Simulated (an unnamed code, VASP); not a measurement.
# Cross-check of ZrO2 between VASP and the unnamed code, part 2 of 3

One calculation is typed for both programs; each brings its own data sets. How far apart do they land? The structure shown is the end of the unnamed-code relaxation below.

VASP 6.6.1 and the unnamed code.

So far: Starting point; the unnamed code: relaxation, PBEsol.

## 3. VASP: single point, PBEsol, pair 1

Level of this step: PBEsol; plane waves and PAW (Zr_sv, O) (VASP).

The same cell, functional, mesh and smearing now go to VASP, with its own data sets.

Lines of VASP's logs that name or quote its potential files are left out.

Input file INCAR:

```
SYSTEM = ZrO2
PREC = Accurate
ENCUT = 600
EDIFF = 1E-06
NELM = 120
ISMEAR = -1
SIGMA = 0.02
LREAL = .FALSE.
ALGO = Normal
GGA = PS
NBANDS = 60
LASPH = .TRUE.
LORBIT = 11
LWAVE = .FALSE.
LCHARG = .FALSE.
ISIF = 2
GGA_COMPAT = .FALSE.
EFERMI = MIDGAP
KPAR = 2
```

Input file POSCAR:

```
ZrO2
1.0
    5.2462803886      0.0000000000      0.0000000000
    0.0000000000      5.0368875206      0.0000000000
    0.0000000000      0.0000000000      5.1212151000
Zr O
4 8
Direct
    0.9686646847      0.7328252418      0.7517415689
    0.0313353153      0.2671747582      0.2517415689
    0.4686646847      0.2671747582      0.7517415689
    0.5313353153      0.7328252418      0.2517415689
    0.6340981988      0.9314876220      0.8931896170
    0.3659018012      0.0685123780      0.3931896170
    0.1340981988      0.0685123780      0.8931896170
    0.8659018012      0.9314876220      0.3931896170
    0.7686867783      0.4620935682      0.9990688141
    0.2313132217      0.5379064318      0.4990688141
    0.2686867783      0.5379064318      0.9990688141
    0.7313132217      0.4620935682      0.4990688141
```

Input file KPOINTS:

```
Automatic mesh
0
Gamma
5 6 6
0 0 0
```

The projector-augmented-wave data sets are Zr_sv and O (PBE family, release 64).

Launch:

```bash
mpirun -np 2 vasp_std
```

Numbers of over 12 decimals in the logs are rounded to 6 here.

The program printed:

```text
[banner, memory and clock lines left out]
running    2 mpi-ranks, on    1 nodes
 distrk:  each k-point on    1 cores,    2 groups
 distr:  one band on    1 cores,    1 groups

 POSCAR found type information on POSCAR ZrO
 POSCAR found :  2 types and      12 ions
|                                                                             |
|               ----> ADVICE to this user running VASP <----                  |
|                                                                             |
|     You enforced a specific xc type in the INCAR file but a different       |
|     [... a line on the potential file left out ...]
|     I HOPE YOU KNOW WHAT YOU ARE DOING!                                     |
|                                                                             |

 LDA part: xc-table for (Slater+PW92), standard interpolation
 POSCAR, INCAR and KPOINTS ok, starting setup
 FFT: planning ... GRIDC
 FFT: planning ... GRID_SOFT
 FFT: planning ... GRID
 WAVECAR not read
 entering main loop
       N       E                     dE             d eps       ncg     rms          rms(c)
DAV:   1     0.100887111734E+04    0.10089E+04   -0.58357E+04  5760   0.183E+03
DAV:   2    -0.528960651655E+02   -0.10618E+04   -0.10190E+04  6832   0.487E+02
DAV:   3    -0.136179741181E+03   -0.83284E+02   -0.82773E+02  7676   0.130E+02
DAV:   4    -0.141927142939E+03   -0.57474E+01   -0.57418E+01  9144   0.273E+01
DAV:   5    -0.142181960573E+03   -0.25482E+00   -0.25479E+00  7436   0.444E+00    0.530E+01
DAV:   6    -0.120190413317E+03    0.21992E+02   -0.11263E+02  7336   0.479E+01    0.228E+01
DAV:   7    -0.120154467342E+03    0.35946E-01   -0.82620E+00  7912   0.116E+01    0.131E+01
DAV:   8    -0.120067872058E+03    0.86595E-01   -0.88100E-01  6776   0.460E+00    0.116E+00
DAV:   9    -0.120061265943E+03    0.66061E-02   -0.15887E-01  7280   0.155E+00    0.832E-01
DAV:  10    -0.120061473490E+03   -0.20755E-03   -0.26684E-02  7048   0.909E-01    0.393E-01
DAV:  11    -0.120061811332E+03   -0.33784E-03   -0.22221E-03  7000   0.248E-01    0.532E-02
DAV:  12    -0.120061821502E+03   -0.10170E-04   -0.47919E-04  6688   0.104E-01    0.788E-02
DAV:  13    -0.120061799622E+03    0.21880E-04   -0.24538E-04  6516   0.770E-02    0.300E-02
DAV:  14    -0.120061796277E+03    0.33452E-05   -0.28634E-05  7060   0.263E-02    0.471E-03
DAV:  15    -0.120061796917E+03   -0.64067E-06   -0.17383E-06  4308   0.697E-03
   1 F= -.12006180E+03 E0= -.12006180E+03  d E =0.000000E+00
```

From OUTCAR (step 3):

```text
ion  position               nearest neighbor table
   1  0.969  0.733  0.752-   7 2.03  10 2.13   9 2.14   5 2.15   8 2.16  11 2.25  12 2.25   4 3.44
                             4 3.44   2 3.49   2 3.49   3 3.52   3 3.52   2 3.73   2 3.73   3 3.76
   2  0.031  0.267  0.252-   8 2.03   9 2.13  10 2.14   6 2.15   7 2.16  12 2.25  11 2.25   3 3.44
                             3 3.44   1 3.49   1 3.49   4 3.52   4 3.52   1 3.73   1 3.73   4 3.76
   3  0.469  0.267  0.752-   5 2.03  12 2.13  11 2.14   7 2.15   6 2.16   9 2.25  10 2.25   2 3.44
                             2 3.44   4 3.49   4 3.49   1 3.52   1 3.52   4 3.73   4 3.73   1 3.76
   4  0.531  0.733  0.252-   6 2.03  11 2.13  12 2.14   8 2.15   5 2.16  10 2.25   9 2.25   1 3.44
                             1 3.44   3 3.49   3 3.49   2 3.52   2 3.52   3 3.73   3 3.73   2 3.76
   5  0.634  0.931  0.893-   3 2.03   1 2.15   4 2.16
   6  0.366  0.069  0.393-   4 2.03   2 2.15   3 2.16
   7  0.134  0.069  0.893-   1 2.03   3 2.15   2 2.16
   8  0.866  0.931  0.393-   2 2.03   4 2.15   1 2.16
   9  0.769  0.462  0.999-   2 2.13   1 2.14   3 2.25   4 2.25
  10  0.231  0.538  0.499-   1 2.13   2 2.14   4 2.25   3 2.25
  11  0.269  0.538  0.999-   4 2.13   3 2.14   1 2.25   2 2.25
  12  0.731  0.462  0.499-   3 2.13   4 2.14   2 2.25   1 2.25

  LATTYP: Found a simple orthorhombic cell.
 ALAT       =     5.0368875206
 B/A-ratio  =     1.0167420017
 C/A-ratio  =     1.0415718769

 Subroutine GETGRP returns: Found  4 space group operations
 (whereof  1 operations were pure point group operations)

The static configuration has the point symmetry C_1 .
 The point group associated with its full space group is C_2v.

 Found     48 irreducible k-points:

   k-points           NKPTS =     48   k-points in BZ     NKDIM =     48   number of bands    NBANDS=     60

   dimension x,y,z NGX =    42 NGY =   40 NGZ =   42
   dimension x,y,z NGXF=    84 NGYF=   80 NGZF=   84

   ENCUT  =  600.0 eV  44.10 Ry    6.64 a.u.  10.48 10.06 10.23*2*pi/ulx,y,z

   NELECT =      96.0000    total number of electrons

 k-points in reciprocal lattice and weights: Automatic mesh
   0.00000000  0.00000000  0.00000000       0.006
   0.20000000  0.00000000  0.00000000       0.011
   0.40000000  0.00000000  0.00000000       0.011
   0.00000000  0.16666667  0.00000000       0.011
   0.20000000  0.16666667  0.00000000       0.022
   0.40000000  0.16666667  0.00000000       0.022
   0.00000000  0.33333333  0.00000000       0.011
   0.20000000  0.33333333  0.00000000       0.022
   0.40000000  0.33333333  0.00000000       0.022
[...]
0.20000000  0.50000000  0.50000000       0.011
   0.40000000  0.50000000  0.50000000       0.011

 average (electrostatic) potential at core
       1 -75.8392       2 -75.8392       3 -75.8392       4 -75.8392       5 -66.8962
       6 -66.8962       7 -66.8962       8 -66.8962       9 -67.3159      10 -67.3159
      11 -67.3159      12 -67.3159

 E-fermi :   8.2345

 k-point     1 :       0.0000    0.0000    0.0000
  band No.  band energies     occupation
    ...
     44       5.4074      2.00000
     45       5.4278      2.00000
     46       6.0782      2.00000
     47       6.2239      2.00000
     48       6.3218      2.00000
     49      10.6393      0.00000
     50      10.7548      0.00000
     51      10.9451      0.00000
     52      11.2593      0.00000
     53      11.2832      0.00000
    ...

 k-point     2 :       0.2000    0.0000    0.0000
  band No.  band energies     occupation
    ...
     44       5.3657      2.00000
     45       5.5937      2.00000
     46       5.8850      2.00000
     47       6.0219      2.00000
     48       6.1232      2.00000
     49      10.7030      0.00000
     50      10.7875      0.00000
     51      11.0323      0.00000
     52      11.2369      0.00000
     53      11.3653      0.00000
    ...

 k-point     3 :       0.4000    0.0000    0.0000
  band No.  band energies     occupation
    ...
     44       5.5032      2.00000
     45       5.5348      2.00000
     46       5.7565      2.00000
     47       5.8695      2.00000
     48       5.9164      2.00000
     49      10.8120      0.00000
     50      10.8425      0.00000
     51      11.1705      0.00000
     52      11.2781      0.00000
     53      11.2997      0.00000
    ...

  Total        0.1971121      0.3171638     -2.4331248      0.0000000      0.0000000      0.0000000
  in kB        2.3336572      3.7549778    -28.8063476      0.0000000      0.0000000      0.0000000
  external PRESSURE =      -7.5725709 kB  Pullay stress =       0.0000000 kB

  energy-cutoff  :      600.00
  volume of cell :      135.33
      direct lattice vectors                 reciprocal lattice vectors
     5.246280389  0.000000000  0.000000000     0.190611238  0.000000000  0.000000000
     0.000000000  5.036887521  0.000000000     0.000000000  0.198535305  0.000000000
     0.000000000  0.000000000  5.121215100     0.000000000  0.000000000  0.195266159

 POSITION                                       TOTAL-FORCE (eV/Angst)
 -----------------------------------------------------------------------------------
      5.08189      3.69116      3.84983         0.001893     -0.014767     -0.004110
      0.16439      1.34573      1.28922        -0.001893      0.014767     -0.004110
      2.45875      1.34573      3.84983         0.001893      0.014767     -0.004110
      2.78753      3.69116      1.28922        -0.001893     -0.014767     -0.004110
      3.32666      4.69180      4.57422         0.008099     -0.018005      0.005629
      1.91962      0.34509      2.01361        -0.008099      0.018005      0.005629
      0.70352      0.34509      4.57422         0.008099      0.018005      0.005629
      4.54276      4.69180      2.01361        -0.008099     -0.018005      0.005629
      4.03275      2.32751      5.11645        -0.013101     -0.007381     -0.001519
      1.21353      2.70937      2.55584         0.013101      0.007381     -0.001519
      1.40961      2.70937      5.11645        -0.013101      0.007381     -0.001519
      3.83667      2.32751      2.55584         0.013101     -0.007381     -0.001519
 -----------------------------------------------------------------------------------
    total drift:                                0.000000     -0.000000     -0.000565

  FREE ENERGIE OF THE ION-ELECTRON SYSTEM (eV)
  ---------------------------------------------------
  free  energy   TOTEN  =      -120.0617969175 eV

  energy  without entropy=     -120.0617969175  energy(sigma->0) =     -120.06179692

 total charge
# of ion       s       p       d       tot
------------------------------------------
    1        2.184   6.059   1.405   9.648
    2        2.184   6.059   1.405   9.648
    3        2.184   6.059   1.405   9.648
    4        2.184   6.059   1.405   9.648
    5        1.557   3.509   0.000   5.066
    6        1.557   3.509   0.000   5.066
    7        1.557   3.509   0.000   5.066
    8        1.557   3.509   0.000   5.066
    9        1.554   3.523   0.000   5.077
   10        1.554   3.523   0.000   5.077
   11        1.554   3.523   0.000   5.077
   12        1.554   3.523   0.000   5.077
--------------------------------------------------
tot         21.181  52.362   5.622  79.165

[... 3 further parts left out ...]
```

The run ends at a pressure of -0.76 GPa, with forces up to 0.021 eV/Å.

## 4. Differences

Known differences besides the potentials themselves: the unnamed code makes its cores anew for this functional, VASP keeps those of its PBE data sets; the unnamed code's pressure holds a Pulay correction, VASP's none. Total energies have different zeros and are not compared.

The two programs side by side:

```
              quantity  unnamed  VASP  difference
        pressure (GPa)   -1.04  -0.76       -0.28
gap on the k mesh (eV)   3.837  3.825      +0.012
```

The largest component of a force difference here is 19 meV/Å. A gap on the mesh is an upper bound, since the band edges may lie between its points.

## 5. The unnamed code: relaxation, PBEsol

This run makes the geometry at which the two programs are then compared. The cell compared in this pair holds 136.04 Å³, against 135.33 Å³ for the pair before.

The structure compared here is the end of the unnamed-code relaxation.

Input file input.yaml:

```yaml
crystal:
  lattice:
    - [5.230415505, 0.0, 0.0]
    - [0.0, 5.024969895, 0.0]
    - [0.0, 0.0, 5.1719202]
  atoms:
    - { symbol: Zr, position: [0.9687236, 0.7328301, 0.7526781] }
    - { symbol: Zr, position: [0.0312764, 0.2671699, 0.2526781] }
    - { symbol: Zr, position: [0.4687236, 0.2671699, 0.7526781] }
    - { symbol: Zr, position: [0.5312764, 0.7328301, 0.2526781] }
    - { symbol: O, position: [0.6328833, 0.9300573, 0.8914035] }
    - { symbol: O, position: [0.3671167, 0.0699427, 0.3914035] }
    - { symbol: O, position: [0.1328833, 0.0699427, 0.8914035] }
    - { symbol: O, position: [0.8671167, 0.9300573, 0.3914035] }
    - { symbol: O, position: [0.7681275, 0.4618931, 0.9999184] }
    - { symbol: O, position: [0.2318725, 0.5381069, 0.4999184] }
    - { symbol: O, position: [0.2681275, 0.5381069, 0.9999184] }
    - { symbol: O, position: [0.7318725, 0.4618931, 0.4999184] }
kpoints:
  mp_grid: { grid: [5, 6, 6] }
scf:
  occupations: { method: fermi_dirac, width: 0.02 }
hamiltonian:
  xc: pbesol
  pseudopotentials: { kind: paw, paw: { folder: soft_1 }, xc_functional: pbe }
basis:
  ecutwfc: 600
output:
  forces: true
  stress: true
relax:
  f_tol: 0.005
  max_steps: 70
  cell: { stress_tol: 0.02, p_target: 0, fix: [c, alpha, beta, gamma] }
```

Launch:

```bash
dft run input.yaml --threads 4 --pin off --max-ram 10240MiB --backend cpu --events-out ev --progress --plain --runs-dir out
```

The program printed:

```text
[...]
Crystal: 12 atoms, lattice volume = 135.932 Å³
Basis set: ecut = 600 eV, 4557 PW (Γ), exchange–correlation on 90×90×90 points (8 copies of the dense FFT grid, shifted against one another)
Bands: 60, of which v1, the nominal top of the filled ones, is band 48 counted from 1 (47 counted from 0)
Symmetry: 4 space group operations
[...]
k-points: 48 of 180 (time reversal used)
[...]
- { symbol: O, position: [0.634948, 0.932503, 0.894270] }
    - { symbol: O, position: [0.365052, 0.067497, 0.394270] }
    - { symbol: O, position: [0.134948, 0.067497, 0.894270] }
    - { symbol: O, position: [0.865052, 0.932503, 0.394270] }
    - { symbol: O, position: [0.769102, 0.462118, 0.998585] }
    - { symbol: O, position: [0.230898, 0.537882, 0.498585] }
    - { symbol: O, position: [0.269102, 0.537882, 0.998585] }
    - { symbol: O, position: [0.730898, 0.462118, 0.498585] }
[key lines of the parts left out:]
SCF converged after 5 iterations
Free energy (F): -21022.984115 eV
Fermi energy:    12.893566 eV
P = ⅓ Tr σ = -2.0895 GPa (-20.895 kbar)
```

Together with a second run for the bands (not shown), it took 2.4 min on 4 threads of Arm Neoverse V1, shared host.

## 6. VASP: single point, PBEsol, pair 2

The same cell, functional, mesh and smearing now go to VASP, with its own data sets.

INCAR is that of step 3.

Input file POSCAR:

```
ZrO2
1.0
    5.2363612869      0.0000000000      0.0000000000
    0.0000000000      5.0231084569      0.0000000000
    0.0000000000      0.0000000000      5.1719202000
Zr O
4 8
Direct
    0.9685058314      0.7327609818      0.7511455613
    0.0314941686      0.2672390182      0.2511455613
    0.4685058314      0.2672390182      0.7511455613
    0.5314941686      0.7327609818      0.2511455613
    0.6349484349      0.9325028376      0.8942696252
    0.3650515651      0.0674971624      0.3942696252
    0.1349484349      0.0674971624      0.8942696252
    0.8650515651      0.9325028376      0.3942696252
    0.7691023877      0.4621182773      0.9985848136
    0.2308976123      0.5378817227      0.4985848136
    0.2691023877      0.5378817227      0.9985848136
    0.7308976123      0.4621182773      0.4985848136
```

KPOINTS is that of step 3.

Launch:

```bash
mpirun -np 2 vasp_std
```

The program printed:

```text
[banner, memory and clock lines left out]
running    2 mpi-ranks, on    1 nodes
[...]
[... a notice as in an earlier step ...]

 LDA part: xc-table for (Slater+PW92), standard interpolation
 POSCAR, INCAR and KPOINTS ok, starting setup
[...]
entering main loop
       N       E                     dE             d eps       ncg     rms          rms(c)
DAV:   1     0.100887935430E+04    0.10089E+04   -0.58333E+04  5760   0.183E+03
DAV:   2    -0.522760387112E+02   -0.10612E+04   -0.10197E+04  6800   0.488E+02
DAV:   3    -0.136125737711E+03   -0.83850E+02   -0.83341E+02  7664   0.130E+02
DAV:   4    -0.141943545546E+03   -0.58178E+01   -0.58121E+01  9200   0.273E+01
[...]
DAV:  13    -0.120025197599E+03    0.22196E-04   -0.28024E-04  6508   0.813E-02    0.345E-02
DAV:  14    -0.120025192761E+03    0.48381E-05   -0.33114E-05  6808   0.287E-02    0.380E-03
DAV:  15    -0.120025193474E+03   -0.71351E-06   -0.22980E-06  4732   0.778E-03
   1 F= -.12002519E+03 E0= -.12002519E+03  d E =0.000000E+00
```

Parts of OUTCAR (step 6):

```text
  Total        0.1921370      0.3070672     -5.1229050      0.0000000      0.0000000      0.0000000
  in kB        2.2629116      3.6165131    -60.3354987      0.0000000      0.0000000      0.0000000
  external PRESSURE =     -18.1520247 kB  Pullay stress =       0.0000000 kB

 POSITION                                       TOTAL-FORCE (eV/Angst)
 -----------------------------------------------------------------------------------
      5.07145      3.68074      3.88486         0.001817     -0.015933     -0.006096
      0.16491      1.34237      1.29890        -0.001817      0.015933     -0.006096
      2.45327      1.34237      3.88486         0.001817      0.015933     -0.006096
      2.78310      3.68074      1.29890        -0.001817     -0.015933     -0.006096
      3.32482      4.68406      4.62509         0.008024     -0.019089      0.007760
      1.91154      0.33905      2.03913        -0.008024      0.019089      0.007760
      0.70664      0.33905      4.62509         0.008024      0.019089      0.007760
      4.52972      4.68406      2.03913        -0.008024     -0.019089      0.007760
      4.02730      2.32127      5.16460        -0.012642     -0.007238     -0.001663
      1.20906      2.70184      2.57864         0.012642      0.007238     -0.001663
      1.40912      2.70184      5.16460        -0.012642      0.007238     -0.001663
      3.82724      2.32127      2.57864         0.012642     -0.007238     -0.001663
 -----------------------------------------------------------------------------------
    total drift:                                0.000000      0.000000     -0.000234

  FREE ENERGIE OF THE ION-ELECTRON SYSTEM (eV)
  ---------------------------------------------------
  free  energy   TOTEN  =      -120.0251934742 eV

  energy  without entropy=     -120.0251934742  energy(sigma->0) =     -120.02519347

[... 1 part as in an earlier step ...]

[... 2 further parts left out ...]
[key lines of the parts left out:]
E-fermi :   8.1705
```

The run ends at a pressure of -1.82 GPa, with forces up to 0.022 eV/Å.

## 7. Side by side

The two programs side by side:

```
              quantity  unnamed  VASP  difference
        pressure (GPa)   -2.09  -1.82       -0.27
gap on the k mesh (eV)   3.791  3.779      +0.012
```

The largest component of a force difference here is 20 meV/Å. A gap on the mesh is an upper bound, since the band edges may lie between its points.

(Continued in part 3 of 3.)

[Lines on the potential files, build, host, timing and source positions are cut from VASP's logs without a mark.]

[Logs are printed without paths, hosts, clocks, repeated set-up lines and the standing remarks that a program may print on its own settings, such as how far it seeks lower states.]

[Hosts, paths, dates, database ids (printed as entryN), source tags and the programs' standing remarks are cut or masked in the printed files.]

[VASP runs that did not converge can be left out without a line of their own.]
